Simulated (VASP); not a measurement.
# MgI2 (P-3m1) in VASP: notebook

MgI2 is run at these levels: LDA; tasks: single point, relaxation of the atoms.

All numbers are computed with VASP 6.6.1; they aren't measurements. Logs are shortened: lines on timing, memory, paths and dates and some standing lists are left out, and cuts for length are marked.

## Step 1: The cell of the first run

The structure is trigonal, space group P-3m1 (No. 164). Conventional cell: a = 4.140 Å, b = 4.140 Å, c = 6.846 Å, α = 90.00°, β = 90.00°, γ = 120.00°. Within 3.8 Å of Mg (site symmetry -3m) lie 6 I at 2.90 Å. Within 3.8 Å of I (site symmetry 3m) lie 3 Mg at 2.90 Å.

## Step 2: Single point, LDA (strain zz of -0.005, then relaxed in part)

Input file INCAR:

```
SYSTEM = MgI2
PREC = Accurate
ENCUT = 520
EDIFF = 1E-6
ISMEAR = 0
SIGMA = 0.01
LREAL = .FALSE.
LASPH = .TRUE.
NELM = 60
ALGO = Normal
ISIF = 2
LWAVE = .FALSE.
LCHARG = .FALSE.
NBANDS = 15
```

Input file KPOINTS:

```
regular mesh
0
G
  6 6 4
  0 0 0
```

Input file POSCAR:

```
MgI2
1.0
    4.1399999009      0.0000000000      0.0000000000
   -2.0699999504      3.5853450858      0.0000000000
    0.0000000000      0.0000000000      6.8456000000
Mg I
1 2
Direct
    0.0000000000      0.0000000000      0.0000000000
    0.3333333333      0.6666666667      0.2398939261
    0.6666666667      0.3333333333      0.7601060739
```

Potentials or basis: VASP PAW LDA potentials, release 64 (Mg, I).

Run with:

```bash
cat potpaw_LDA.64/Mg/POTCAR potpaw_LDA.64/I/POTCAR > POTCAR
mpirun -np 1 vasp_std > vasp.out
```

OUTCAR:

```text
SYSTEM = MgI2
   PREC = Accurate
   ENCUT = 520
   EDIFF = 1E-6
   ISMEAR = 0
   LREAL = .FALSE.
   LASPH = .TRUE.
   NELM = 60
   ISIF = 2

 ion  position               nearest neighbor table
   1  0.000  0.000  0.000-   2 2.90   3 2.90   2 2.90   3 2.90   3 2.90   2 2.90
   2  0.333  0.667  0.240-   1 2.90   1 2.90   1 2.90
   3  0.667  0.333  0.760-   1 2.90   1 2.90   1 2.90

  LATTYP: Found a hexagonal cell.
 ALAT       =     4.1399999009
 C/A-ratio  =     1.6535266096

  Lattice vectors:

 A1 = (   4.1399999009,   0.0000000000,   0.0000000000)
 A2 = (  -2.0699999504,   3.5853450858,   0.0000000000)
 A3 = (   0.0000000000,   0.0000000000,   6.8456000000)

Analysis of symmetry for initial positions (statically):
=====================================================================
 Subroutine PRICEL returns:
 Original cell was already a primitive cell.

 Routine SETGRP: Setting up the symmetry group for a
 hexagonal supercell.

 Subroutine GETGRP returns: Found 12 space group operations
 (whereof 12 operations were pure point group operations)
 out of a pool of 24 trial point group operations.

The static configuration has the point symmetry D_3d.

Analysis of symmetry for dynamics (positions and initial velocities):
=====================================================================
 Subroutine PRICEL returns:
 Original cell was already a primitive cell.

 Routine SETGRP: Setting up the symmetry group for a
 hexagonal supercell.

 Subroutine GETGRP returns: Found 12 space group operations
 (whereof 12 operations were pure point group operations)
 out of a pool of 24 trial point group operations.

The dynamic configuration has the point symmetry D_3d.

 Subroutine INISYM returns: Found 12 space group operations
 (whereof 12 operations are pure point group operations),
 and found     1 'primitive' translations

----------------------------------------------------------------------------------------

                                     Primitive cell

  volume of cell :     101.6115

  direct lattice vectors                    reciprocal lattice vectors
     4.139999901  0.000000000  0.000000000     0.241545900  0.139456590  0.000000000
    -2.069999950  3.585345086  0.000000000     0.000000000  0.278913180  0.000000000
     0.000000000  0.000000000  6.845600000     0.000000000  0.000000000  0.146079233

  length of vectors
     4.139999901  4.139999901  6.845600000     0.278913180  0.278913180  0.146079233

  position of ions in fractional coordinates (direct lattice)
     0.000000000  0.000000000  0.000000000
     0.333333333  0.666666667  0.239893926
     0.666666667  0.333333333  0.760106074

  ion indices of the primitive-cell ions
   primitive index   ion index
                 1           1
                 2           2
                 3           3

----------------------------------------------------------------------------------------

 KPOINTS: regular mesh

Automatic generation of k-mesh.
 Grid dimensions read from file:
 generate k-points for:    6    6    4

 Generating k-lattice:

  Cartesian coordinates                     Fractional coordinates (reciprocal lattice)
     0.040257650  0.023242765  0.000000000     0.166666667  0.000000000  0.000000000
     0.000000000  0.046485530  0.000000000     0.000000000  0.166666667  0.000000000
     0.000000000  0.000000000  0.036519808     0.000000000  0.000000000  0.250000000

  Length of vectors
     0.046485530  0.046485530  0.036519808

  Shift w.r.t. Gamma in fractional coordinates (k-lattice)
     0.000000000  0.000000000  0.000000000

 Subroutine IBZKPT returns following result:
 ===========================================

 Found     24 irreducible k-points:

 Following reciprocal coordinates:
            Coordinates               Weight
  0.000000  0.000000  0.000000      1.000000
  0.166667  0.000000  0.000000      6.000000
  0.333333 -0.000000  0.000000      6.000000
  0.500000 -0.000000  0.000000      3.000000
  0.166667  0.166667  0.000000      6.000000
  0.333333  0.166667  0.000000     12.000000
[... 16 lines left out ...]
  0.333333  0.166667  0.500000     12.000000
  0.333333  0.333333  0.500000      2.000000
   k-points           NKPTS =     24   k-points in BZ     NKDIM =     24   number of bands    NBANDS=     15
   number of dos      NEDOS =    301   number of ions     NIONS =      3
   total plane-waves  NPLWV =  55296
   dimension x,y,z NGX =    32 NGY =   32 NGZ =   54
   dimension x,y,z NGXF=    64 NGYF=   64 NGZF=  108
   ions per type =               1   2
   NGX,Y,Z   is equivalent  to a cutoff of  12.85, 12.85, 13.11 a.u.
   NGXF,Y,Z  is equivalent  to a cutoff of  25.70, 25.70, 26.23 a.u.
 SYSTEM =  MgI2
   PREC   = accura    normal or accurate (medium, high low for compatibility)
   ISTART =      0    job   : 0-new  1-cont  2-samecut
   ICHARG =      2    charge: 1-file 2-atom 10-const
   ISPIN  =      1    spin polarized calculation?
   LNONCOLLINEAR =      F non collinear calculations
   LSORBIT =      F    spin-orbit coupling
   LASPH  =      T    aspherical Exc in radial PAW
   ENCUT  =  520.0 eV  38.22 Ry    6.18 a.u.   7.70  7.70 12.73*2*pi/ulx,y,z
   NELM   =     60;   NELMIN=  2; NELMDL= -5     # of ELM steps
   EDIFF  = 0.1E-05   stopping-criterion for ELM
   LREAL  =      F    real-space projection
   EDIFFG = 0.1E-04   stopping-criterion for IOM
   NSW    =      0    number of steps for IOM
   IBRION =     -1    ionic relax: 0-MD 1-quasi-New 2-CG
   NFREE  =      0    steps in history (QN), initial steepest desc. (CG)
   ISIF   =      2    stress and relaxation
   ISYM   =      2    0-nonsym 1-usesym 2-fastsym
   POTIM  = 0.5000    time-step for ionic-motion
   TEBEG  =    0.0;   TEEND  =   0.0 temperature during run
   PSTRESS=    0.0 pullay stress
   NELECT =      16.0000    total number of electrons
   NUPDOWN=      -1.0000    fix difference up-down
   EMIN   =  10.00;   EMAX   =-10.00  energy-range for DOS
   EFERMI =   0.00;   METHOD = LEGACY
   ISMEAR =     0;   SIGMA  =   0.01  broadening in eV -4-tet -1-fermi 0-gaus
   EFERMI_NEDOS =   21; number of points for ismear=-14 and -15
   IALGO  =     38    algorithm
   IMIX   =      4    mixing-type and parameters
     AMIX     =   0.40;   BMIX     =  1.00
     AMIX_MAG =   1.60;   BMIX_MAG =  1.00
  volume/ion in A,a.u.               =      33.87       228.57
  Fermi-wavevector in a.u.,A,eV,Ry     =   0.884030  1.670575 10.633087  0.781510
  Thomas-Fermi vector in A             =   2.004876
   LORBIT       =      0    0 simple, 1 ext, 2 COOP (PROOUT), +10 PAW based schemes
   GGA     = CA    functional components
   LHFCALC =     F    Hartree Fock is set to
   AEXX    =    0.0000 exact exchange contribution
   IVDW    =     0    specifies the selected vdW correction
   LEPSILON=     F    determine dielectric tensor
   LRPA    =     F    only Hartree local field effects (RPA)
 non-spin polarized calculation
 Gauss-broadening in eV      SIGMA  =   0.01
  energy-cutoff  :      520.00
  volume of cell :      101.61
 maximum number of plane-waves:      2756
 NGX is ok and might be reduce to    32
   NGX = 15   NGY = 15   NGZ = 25

 number of electron      16.0000002 magnetization

 Free energy of the ion-electron system (eV)
  ---------------------------------------------------
  ext. energy  EPLUGINS =         0.00000000
  ---------------------------------------------------
  free energy    TOTEN  =        -9.07869186 eV

  energy without entropy =       -9.07869186  energy(sigma->0) =       -9.07869186

 E-fermi :   2.3463     XC(G=0):  -8.5805

 val. band max:        2.2531831771   @ k =   0.0000   0.0000   0.0000
 cond. band min:       5.6119832435   @ k =   0.5000  -0.0000   0.2500
 fundamental gap:      3.3588000664
 Fermi energy:         2.3463344123

 k-point     1 :       0.0000    0.0000    0.0000
  band No.  band energies     occupation
      1      -9.9665      2.00000
      2      -9.2173      2.00000
      3      -1.3958      2.00000
      4       1.7400      2.00000
      5       1.7400      2.00000
      6       2.1393      2.00000
      7       2.1393      2.00000
      8       2.2532      2.00000
      9       5.7479      0.00000
     10       6.8153      0.00000
     11       8.8014      0.00000
     12       8.8014      0.00000
     13       9.5984      0.00000
     14      10.2943      0.00000
     15      10.2943      0.00000

 k-point     2 :       0.1667    0.0000    0.0000
  band No.  band energies     occupation
      1      -9.8207      2.00000
      2      -9.1445      2.00000
      3      -1.1991      2.00000
      4       0.7059      2.00000
      5       1.2494      2.00000
      6       1.4157      2.00000
      7       2.0869      2.00000
      8       2.1535      2.00000
      9       6.6849      0.00000
     10       7.4524      0.00000
     11       8.3021      0.00000
     12       9.1918      0.00000
     13       9.3402      0.00000
     14      10.1093      0.00000
     15      10.6836      0.00000

 k-point     3 :       0.3333   -0.0000    0.0000
  band No.  band energies     occupation
      1      -9.4713      2.00000
      2      -9.0182      2.00000
      3      -1.0512      2.00000
      4      -0.4668      2.00000
      5       0.2084      2.00000
      6       0.9604      2.00000
      7       1.7540      2.00000
      8       1.8713      2.00000
      9       6.1423      0.00000
     10       7.5487      0.00000
     11       8.0564      0.00000
     12       9.2600      0.00000
     13       9.7885      0.00000
     14      10.7959      0.00000
     15      11.1135      0.00000
[... 343 lines left out ...]
 k-point    23 :       0.3333    0.1667    0.5000
  band No.  band energies     occupation
      1      -9.1805      2.00000
      2      -9.0503      2.00000
      3      -1.3255      2.00000
      4      -0.8389      2.00000
      5       0.1933      2.00000
      6       0.6367      2.00000
      7       1.4987      2.00000
      8       1.6473      2.00000
      9       6.4359      0.00000
     10       7.6867      0.00000
     11       8.4082      0.00000
     12       9.0072      0.00000
     13       9.2291      0.00000
     14      10.3432      0.00000
     15      11.3018      0.00000

 k-point    24 :       0.3333    0.3333    0.5000
  band No.  band energies     occupation
      1      -9.0447      2.00000
      2      -9.0447      2.00000
      3      -1.0700      2.00000
      4      -0.6443      2.00000
      5      -0.6443      2.00000
      6      -0.0505      2.00000
      7       1.6772      2.00000
      8       1.6772      2.00000
      9       7.0065      0.00000
     10       7.9055      0.00000
     11       7.9055      0.00000
     12       9.3872      0.00000
     13      10.4414      0.00000
     14      10.6745      0.00000
     15      10.8921      0.00000

------------------------ aborting loop because EDIFF is reached ----------------------------------------

  FORCE on cell =-STRESS in cart. coord.  units (eV):
  Direction    XX          YY          ZZ          XY          YZ          ZX
  --------------------------------------------------------------------------------------
  -------------------------------------------------------------------------------------
  Total       -0.7322076     -0.7322076     -0.4122031     -0.0000000      0.0000000      0.0000000
  in kB      -11.5452150    -11.5452150     -6.4994860     -0.0000000      0.0000000      0.0000000
  external PRESSURE =      -9.8633053 kB  Pullay stress =       0.0000000 kB

 VOLUME and BASIS-vectors are now :
 -----------------------------------------------------------------------------
  energy-cutoff  :      520.00
  volume of cell :      101.61
      direct lattice vectors                 reciprocal lattice vectors
     4.139999901  0.000000000  0.000000000     0.241545900  0.139456590  0.000000000
    -2.069999950  3.585345086  0.000000000     0.000000000  0.278913180  0.000000000
     0.000000000  0.000000000  6.845600000     0.000000000  0.000000000  0.146079233

 POSITION                                       TOTAL-FORCE (eV/Angst)
 -----------------------------------------------------------------------------------
      0.00000      0.00000      0.00000        -0.000000      0.000000      0.000000
     -0.00000      2.39023      1.64222        -0.000000     -0.000000     -0.010948
      2.07000      1.19512      5.20338         0.000000      0.000000      0.010948
 -----------------------------------------------------------------------------------
    total drift:                               -0.000000      0.000000     -0.000000

  FREE ENERGIE OF THE ION-ELECTRON SYSTEM (eV)
  ---------------------------------------------------
  free  energy   TOTEN  =        -9.0786918551 eV

  energy  without entropy=       -9.0786918551  energy(sigma->0) =       -9.07869186
```

Wall time 27 s (1 thread of Intel Xeon Platinum 8375C at 2.90GHz (Ice Lake), shared host); peak memory 0.2 GiB.

Results:

* Free energy: -9.0787 eV
* Pressure: -1.0 GPa
* Largest force: 0.011 eV/Å
* Band gap on the k mesh: 3.36 eV (least direct gap 3.49 eV)

Forces on the atoms (eV/Å):
```
Mg   0.000  0.000  0.000
I    0.000  0.000 -0.011
I    0.000  0.000  0.011
```

Caveat: the cell differs from its parent crystal (strain zz of -0.005, then relaxed in part); spin-orbit coupling is left out, which moves the levels of the heavy elements.

## Step 3: Relaxation of the atoms, LDA (strain zz of -0.005)

Input file INCAR:

```
SYSTEM = MgI2
ALGO     = Normal         ! electronic algorithm
EDIFF    = 1E-6           ! SCF threshold, eV
EDIFFG   = -0.002         ! ionic threshold
ENCUT    = 520            ! plane-wave cutoff, eV
GGA      = CA             ! functional
IBRION   = 2              ! ionic algorithm
ISIF     = 2              ! what is computed and relaxed
ISMEAR   = 0              ! smearing method
LASPH    = .True.         ! aspherical terms in the spheres
LCHARG   = .False.        ! write CHGCAR
LREAL    = .False.        ! projectors in reciprocal space
LWAVE    = .False.        ! write WAVECAR
NELM     = 60             ! most SCF steps
NSW      = 50             ! ionic steps
PREC     = Accurate       ! precision mode
SIGMA    = 0.01           ! smearing width, eV
```

Input file KPOINTS:

```
k-points
0
Gamma
  6 6 4
  0 0 0
```

Input file POSCAR:

```
MgI2
1.0
    4.1399999009      0.0000000000      0.0000000000
   -2.0699999504      3.5853450858      0.0000000000
    0.0000000000      0.0000000000      6.8456000000
Mg I
1 2
Direct
    0.0000000000      0.0000000000      0.0000000000
    0.3333333333      0.6666666667      0.2388216025
    0.6666666667      0.3333333333      0.7611783975
```

Potentials or basis: VASP PAW LDA potentials, release 64 (Mg, I).

Run with:

```bash
cat potpaw_LDA.64/Mg/POTCAR potpaw_LDA.64/I/POTCAR > POTCAR
mpirun -np 1 vasp_std > vasp.out
```

Wall time 40 s (1 thread of Intel Xeon Platinum 8375C at 2.90GHz (Ice Lake), shared host); peak memory 0.2 GiB.

It converged, with:

```yaml
Free_energy: -9.0787 eV
Energy_gained_by_relaxing: 0.0 meV/atom
Ionic_steps: 3
Pressure_after_relaxing: -0.9 GPa
Band_gap_on_the_k_mesh: 3.36 eV (least direct gap 3.50 eV)
```

Stress tensor (GPa, compression positive):
```
-1.13  0.00  0.00
 0.00 -1.13  0.00
 0.00  0.00 -0.59
```

Step by step:
| step | energy change (eV) | largest force (eV/Å) | pressure (GPa) |
| --- | --- | --- | --- |
| 1 | 0.0000 | 0.0277 | -0.87 |
| 2 | -0.0001 | 0.0207 | -0.88 |
| 3 | -0.0001 | 0.0000 | -0.95 |

Final structure:
```xyz
3
Lattice="4.1400 0.0000 0.0000 -2.0700 3.5853 0.0000 0.0000 0.0000 6.8456" Properties=species:S:1:pos:R:3 pbc="T T T"
Mg    0.0000    0.0000    0.0000
I     0.0000    2.3902    1.6401
I     2.0700    1.1951    5.2055
```

Levels at points of the mesh, in eV from the valence-band top:
```
           k point  band 4  band 5  band 6  band 7  band 8  band 9  band 10  band 11  band 12
(0.00, 0.00, 0.00)   -0.52   -0.52   -0.12   -0.12    0.00    3.50     4.56     6.54     6.54
(0.50, 0.00, 0.00)   -2.95   -1.93   -1.48   -0.95   -0.50    3.46     5.16     5.38     6.87
(0.00, 0.00, 0.50)   -1.50   -0.42   -0.42   -0.22   -0.22    4.48     4.65     6.36     6.36
(0.50, 0.00, 0.50)   -3.33   -1.32   -1.18   -0.84   -0.74    3.39     5.03     5.55     5.93
```

Caveat: the cell differs from its parent crystal (strain zz of -0.005); spin-orbit coupling is left out, which moves the levels of the heavy elements.
